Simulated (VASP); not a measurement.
Set up this calculation in VASP 6.6.1, as the native input.

* Task: single point
* Functional: PBE
* Potentials or basis: VASP PAW PBE potentials, release 64 (Li_sv, Cl, O)
* Cutoff: 520 eV
* k mesh: 6 × 6 × 6
* Occupations: gaussian, width 0.05 eV
* Spin: no spin polarisation
* Dipole correction: no
* Further INCAR settings: ALGO = Fast; EDIFF = 1e-06; NBANDS = 19

The structure of Li3ClO lies in POSCAR:

```
Li3ClO
1.0
    3.9083370000      0.0000000000      0.0000000000
    0.0000000000      3.9083370000      0.0000000000
    0.0000000000      0.0000000000      3.9083370000
Li Cl O
3 1 1
Direct
    0.0000000000      0.5000000000      0.5000000000
    0.5000000000      0.0000000000      0.5000000000
    0.5000000000      0.5000000000      0.0000000000
    0.0000000000      0.0000000000      0.0000000000
    0.5000000000      0.5000000000      0.5000000000
```

The cell comes from a database or a generator and needn't be the stable form of this composition.

The input as run:

INCAR

```
SYSTEM = Li3ClO
PREC = Accurate
ENCUT = 520
EDIFF = 1E-6
ISMEAR = 0
SIGMA = 0.05
LREAL = .FALSE.
LASPH = .TRUE.
NELM = 80
ALGO = Fast
ISIF = 2
LWAVE = .FALSE.
LCHARG = .TRUE.
GGA = PE
LELF = .TRUE.
LVHAR = .TRUE.
NBANDS = 19
```

KPOINTS

```
Automatic mesh
0
G
  6 6 6
  0 0 0
```

Potentials or basis: VASP PAW PBE potentials, release 64 (Li_sv, Cl, O).

Command:

```console
$ cat potpaw_PBE.64/Li_sv/POTCAR potpaw_PBE.64/Cl/POTCAR potpaw_PBE.64/O/POTCAR > POTCAR
$ mpirun -np 1 vasp_std > vasp.out
```

It gave:

```json
{
  "Band gap on the k mesh": "4.74 eV, indirect (least direct gap 4.84 eV)"
}
```

Run time: 21 s on 1 thread of AMD EPYC 9R45 96-Core Processor (Zen 5) (shared host), peak memory 0.14 GiB.
